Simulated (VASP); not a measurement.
# Zr4Al3 (P6/mmm) in VASP: single point with r2SCAN

Aim: the single point of Zr4Al3 with r2SCAN.

Everything below comes from runs of VASP 6.6.1. Logs are shortened: lines on timing, memory, paths and dates and some standing lists are left out, and cuts for length are marked.

### Step 1. The cell of the first run

Symmetry: P6/mmm, No. 191, hexagonal system. The conventional cell has a = 5.442 Å, b = 5.442 Å, c = 5.381 Å, α = 90.00°, β = 90.00°, γ = 120.00°. Within 3.4 Å of Zr (site symmetry 6mm) lie 8 Zr at 2.58 to 3.40 Å and 6 Al at 3.06 Å. Zr (site symmetry -6m2) has 6 Al at 3.12 Å and 9 Zr at 3.14 to 3.40 Å within 4.1 Å. Al (site symmetry mmm) has 4 Al at 2.72 Å and 8 Zr at 3.06 to 3.12 Å within 3.6 Å.

### Step 2. Single point, r2SCAN

File POSCAR:

```
Zr4Al3
1.0
    5.4423472373      0.0000000000      0.0000000000
   -2.7211736186      4.7132109637      0.0000000000
    0.0000000000      0.0000000000      5.3812909741
Zr Al
4 3
Direct
    0.0000000000      0.0000000000      0.2604690832
    0.0000000000      0.0000000000      0.7395309168
    0.3333333333      0.6666666667      0.5000000000
    0.6666666667      0.3333333333      0.5000000000
    0.0000000000      0.5000000000      0.0000000000
    0.5000000000      0.0000000000      0.0000000000
    0.5000000000      0.5000000000      0.0000000000
```

File INCAR.step1:

```
SYSTEM = Zr4Al3
PREC = Accurate
ENCUT = 520
ISMEAR = 0
SIGMA = 0.1
LREAL = .FALSE.
LASPH = .TRUE.
NELM = 100
NBANDS = 38
GGA = PE
ALGO = Normal
EDIFF = 1E-4
LWAVE = .TRUE.
LCHARG = .FALSE.
```

File INCAR.step2:

```
SYSTEM = Zr4Al3
PREC = Accurate
ENCUT = 520
EDIFF = 1E-6
ISMEAR = 0
SIGMA = 0.1
LREAL = .FALSE.
LASPH = .TRUE.
NELM = 100
ALGO = Normal
ISIF = 2
LWAVE = .FALSE.
LCHARG = .FALSE.
METAGGA = R2SCAN
LMIXTAU = .TRUE.
NBANDS = 38
ISTART = 1
```

File KPOINTS:

```
regular mesh
0
G
  9 9 8
  0 0 0
```

Potentials or basis: VASP PAW PBE potentials, release 64 (Zr_sv, Al).

Launch:

```sh
$ cat potpaw_PBE.64/Zr_sv/POTCAR potpaw_PBE.64/Al/POTCAR > POTCAR
$ cp INCAR.step1 INCAR
$ mpirun -np 1 vasp_std > vasp.out
$ cp INCAR.step2 INCAR
$ mpirun -np 1 vasp_std > vasp.out
```

OUTCAR:

```text
SYSTEM = Zr4Al3
   PREC = Accurate
   ENCUT = 520
   EDIFF = 1E-6
   ISMEAR = 0
   LREAL = .FALSE.
   LASPH = .TRUE.
   NELM = 100
   ISIF = 2
   METAGGA = R2SCAN
   ISTART = 1

 ion  position               nearest neighbor table
   1  0.000  0.000  0.260-   2 2.58   2 2.80   5 3.06   5 3.06   6 3.06   6 3.06   7 3.06   7 3.06
                             4 3.40   3 3.40   4 3.40   3 3.40   4 3.40   3 3.40
   2  0.000  0.000  0.740-   1 2.58   1 2.80   5 3.06   5 3.06   6 3.06   6 3.06   7 3.06   7 3.06
                             3 3.40   4 3.40   4 3.40   3 3.40   4 3.40   3 3.40
   3  0.333  0.667  0.500-   6 3.12   6 3.12   5 3.12   5 3.12   7 3.12   7 3.12   4 3.14   4 3.14
                             4 3.14   1 3.40   2 3.40   2 3.40   1 3.40   2 3.40   1 3.40
   4  0.667  0.333  0.500-   6 3.12   6 3.12   5 3.12   5 3.12   7 3.12   7 3.12   3 3.14   3 3.14
                             3 3.14   1 3.40   2 3.40   1 3.40   2 3.40   1 3.40   2 3.40
   5  0.000  0.500  0.000-   7 2.72   7 2.72   6 2.72   6 2.72   1 3.06   2 3.06   1 3.06   2 3.06
                             3 3.12   4 3.12   3 3.12   4 3.12
   6  0.500  0.000  0.000-   7 2.72   7 2.72   5 2.72   5 2.72   1 3.06   1 3.06   2 3.06   2 3.06
                             3 3.12   4 3.12   3 3.12   4 3.12
   7  0.500  0.500  0.000-   6 2.72   6 2.72   5 2.72   5 2.72   1 3.06   2 3.06   1 3.06   2 3.06
                             3 3.12   4 3.12   3 3.12   4 3.12

  LATTYP: Found a hexagonal cell.
 ALAT       =     5.4423472373
 C/A-ratio  =     0.9887812628

  Lattice vectors:

 A1 = (   5.4423472373,   0.0000000000,   0.0000000000)
 A2 = (  -2.7211736186,   4.7132109637,   0.0000000000)
 A3 = (   0.0000000000,   0.0000000000,   5.3812909741)

Analysis of symmetry for initial positions (statically):
=====================================================================
 Subroutine PRICEL returns:
 Original cell was already a primitive cell.

 Routine SETGRP: Setting up the symmetry group for a
 hexagonal supercell.

 Subroutine GETGRP returns: Found 24 space group operations
 (whereof 24 operations were pure point group operations)
 out of a pool of 24 trial point group operations.

The static configuration has the point symmetry D_6h.

Analysis of symmetry for dynamics (positions and initial velocities):
=====================================================================
 Subroutine PRICEL returns:
 Original cell was already a primitive cell.

 Routine SETGRP: Setting up the symmetry group for a
 hexagonal supercell.

 Subroutine GETGRP returns: Found 24 space group operations
 (whereof 24 operations were pure point group operations)
 out of a pool of 24 trial point group operations.

The dynamic configuration has the point symmetry D_6h.

[... 110 lines left out ...]
   EDIFFG = 0.1E-04   stopping-criterion for IOM
   NSW    =      0    number of steps for IOM
   IBRION =     -1    ionic relax: 0-MD 1-quasi-New 2-CG
   NFREE  =      0    steps in history (QN), initial steepest desc. (CG)
   ISIF   =      2    stress and relaxation
   ISYM   =      2    0-nonsym 1-usesym 2-fastsym
   POTIM  = 0.5000    time-step for ionic-motion
   TEBEG  =    0.0;   TEEND  =   0.0 temperature during run
   PSTRESS=    0.0 pullay stress
   NELECT =      57.0000    total number of electrons
   NUPDOWN=      -1.0000    fix difference up-down
   EMIN   =  10.00;   EMAX   =-10.00  energy-range for DOS
   EFERMI =   0.00;   METHOD = LEGACY
   ISMEAR =     0;   SIGMA  =   0.10  broadening in eV -4-tet -1-fermi 0-gaus
   EFERMI_NEDOS =   21; number of points for ismear=-14 and -15
   IALGO  =     38    algorithm
   IMIX   =      4    mixing-type and parameters
     AMIX     =   0.40;   BMIX     =  1.00
     AMIX_MAG =   1.60;   BMIX_MAG =  1.00
  volume/ion in A,a.u.               =      19.72       133.07
  Fermi-wavevector in a.u.,A,eV,Ry     =   1.219092  2.303750 20.220788  1.486186
  Thomas-Fermi vector in A             =   2.354356
   LORBIT       =      0    0 simple, 1 ext, 2 COOP (PROOUT), +10 PAW based schemes
   METAGGA = R2SCAN    functional components
   LHFCALC =     F    Hartree Fock is set to
   AEXX    =    0.0000 exact exchange contribution
   IVDW    =     0    specifies the selected vdW correction
   LEPSILON=     F    determine dielectric tensor
   LRPA    =     F    only Hartree local field effects (RPA)
 non-spin polarized calculation
 Gauss-broadening in eV      SIGMA  =   0.10
  energy-cutoff  :      520.00
  volume of cell :      138.04
 maximum number of plane-waves:      3771
   NGX = 21   NGY = 21   NGZ = 21

 number of electron      56.9999999 magnetization

 Free energy of the ion-electron system (eV)
  ---------------------------------------------------
  ext. energy  EPLUGINS =         0.00000000
  ---------------------------------------------------
  free energy    TOTEN  =      -114.87107868 eV

  energy without entropy =     -114.85962546  energy(sigma->0) =     -114.86535207

 E-fermi :   8.6008     XC(G=0): -11.7259

 val. band max:        8.5961567169   @ k =   0.3333   0.3333   0.3750
 cond. band min:       8.6116637158   @ k =   0.4444   0.1111   0.3750
 fundamental gap:      0.0155069989
 Fermi energy:         8.6008236458

 k-point     1 :       0.0000    0.0000    0.0000
  band No.  band energies     occupation
      1     -41.7616      2.00000
      2     -41.6637      2.00000
      3     -41.4685      2.00000
      4     -41.1068      2.00000
      5     -19.9746      2.00000
      6     -19.2228      2.00000
[... 973 lines left out ...]
     37      12.3422      0.00000
     38      12.3423      0.00000

 [... further k-points ...]
[... 5 lines left out ...]
  --------------------------------------------------------------------------------------
  -------------------------------------------------------------------------------------
  Total       -0.0994827     -0.0994827      0.0086513     -0.0000000     -0.0000000      0.0000000
  in kB       -1.1546979     -1.1546979      0.1004163     -0.0000000     -0.0000000      0.0000000
  external PRESSURE =      -0.7363265 kB  Pullay stress =       0.0000000 kB

 VOLUME and BASIS-vectors are now :
 -----------------------------------------------------------------------------
  energy-cutoff  :      520.00
  volume of cell :      138.04
      direct lattice vectors                 reciprocal lattice vectors
     5.442347237  0.000000000  0.000000000     0.183744248  0.106084791  0.000000000
    -2.721173619  4.713210964  0.000000000     0.000000000  0.212169582  0.000000000
     0.000000000  0.000000000  5.381290974     0.000000000  0.000000000  0.185829015

 POSITION                                       TOTAL-FORCE (eV/Angst)
 -----------------------------------------------------------------------------------
      0.00000      0.00000      1.40166        -0.000000      0.000000     -0.022610
      0.00000      0.00000      3.97963        -0.000000      0.000000      0.022610
     -0.00000      3.14214      2.69065         0.000000     -0.000000      0.000000
      2.72117      1.57107      2.69065        -0.000000      0.000000     -0.000000
     -1.36059      2.35661      0.00000        -0.000000      0.000000      0.000000
      2.72117      0.00000      0.00000        -0.000000      0.000000      0.000000
      1.36059      2.35661      0.00000        -0.000000      0.000000      0.000000
 -----------------------------------------------------------------------------------
    total drift:                               -0.000000      0.000000      0.000000

  FREE ENERGIE OF THE ION-ELECTRON SYSTEM (eV)
  ---------------------------------------------------
  free  energy   TOTEN  =      -114.8710786751 eV

  energy  without entropy=     -114.8596254584  energy(sigma->0) =     -114.86535207
```

OUTCAR.step1:

```text
SYSTEM = Zr4Al3
   PREC = Accurate
   ENCUT = 520
   ISMEAR = 0
   LREAL = .FALSE.
   LASPH = .TRUE.
[... 1232 lines left out ...]
     -1.36059      2.35661      0.00000        -0.000000     -0.000000     -0.000000
      2.72117      0.00000      0.00000        -0.000000     -0.000000     -0.000000
      1.36059      2.35661      0.00000        -0.000000     -0.000000     -0.000000
 -----------------------------------------------------------------------------------
    total drift:                               -0.000000      0.000000      0.000000

  FREE ENERGIE OF THE ION-ELECTRON SYSTEM (eV)
  ---------------------------------------------------
  free  energy   TOTEN  =       -48.5889011959 eV

  energy  without entropy=      -48.5740216504  energy(sigma->0) =      -48.58146142
```

OSZICAR.step1:

```text
N       E                     dE             d eps       ncg     rms          rms(c)
DAV:   1     0.502454262125E+03    0.50245E+03   -0.28320E+04  4560   0.142E+03
DAV:   2    -0.457864166164E+01   -0.50703E+03   -0.49531E+03  5082   0.402E+02
DAV:   3    -0.475444406452E+02   -0.42966E+02   -0.41847E+02  7512   0.858E+01
DAV:   4    -0.508173692704E+02   -0.32729E+01   -0.32567E+01  6640   0.221E+01
DAV:   5    -0.509813345410E+02   -0.16397E+00   -0.16390E+00  6698   0.443E+00    0.236E+01
DAV:   6    -0.488269671033E+02    0.21544E+01   -0.72624E+00  5522   0.118E+01    0.942E+00
DAV:   7    -0.486361643068E+02    0.19080E+00   -0.18605E+00  6658   0.602E+00    0.301E+00
DAV:   8    -0.485913159943E+02    0.44848E-01   -0.40709E-01  6360   0.326E+00    0.139E+00
DAV:   9    -0.485883547041E+02    0.29613E-02   -0.63119E-02  6032   0.135E+00    0.518E-01
DAV:  10    -0.485888067479E+02   -0.45204E-03   -0.76605E-03  6338   0.554E-01    0.135E-01
DAV:  11    -0.485889011959E+02   -0.94448E-04   -0.80182E-04  5774   0.163E-01
   1 F= -.48588901E+02 E0= -.48581461E+02  d E =-.148795E-01
```

It took 10 min on 1 thread of AMD EPYC 9R45 (Zen 5), shared host; peak memory 0.39 GiB.

What came out:

| Property | Result |
| --- | --- |
| Free energy | -114.8711 eV |
| Pressure | -0.1 GPa |
| Largest force | 0.023 eV/Å |
| Band gap on the k mesh | zero (an odd number of electrons rules out a gap without spin polarisation) |

Forces on the atoms (eV/Å):
```
Zr   0.000  0.000 -0.023
Zr   0.000  0.000  0.023
Zr   0.000  0.000  0.000
Zr   0.000  0.000  0.000
Al   0.000  0.000  0.000
Al   0.000  0.000  0.000
Al   0.000  0.000  0.000
```

Levels at points of the mesh, in eV from the Fermi level:
```tsv
k point	band 26	band 27	band 28	band 29	band 30	band 31	band 32	band 33
(0.00, 0.00, 0.00)	-1.66	-1.66	-1.23	-1.23	1.49	1.49	1.72	1.72
(0.00, 0.00, 0.50)	-0.88	-0.83	-0.83	0.62	1.15	1.84	1.84	2.21
```

Caveat: the PAW data sets were made with another functional, which shifts forces and pressure a little.
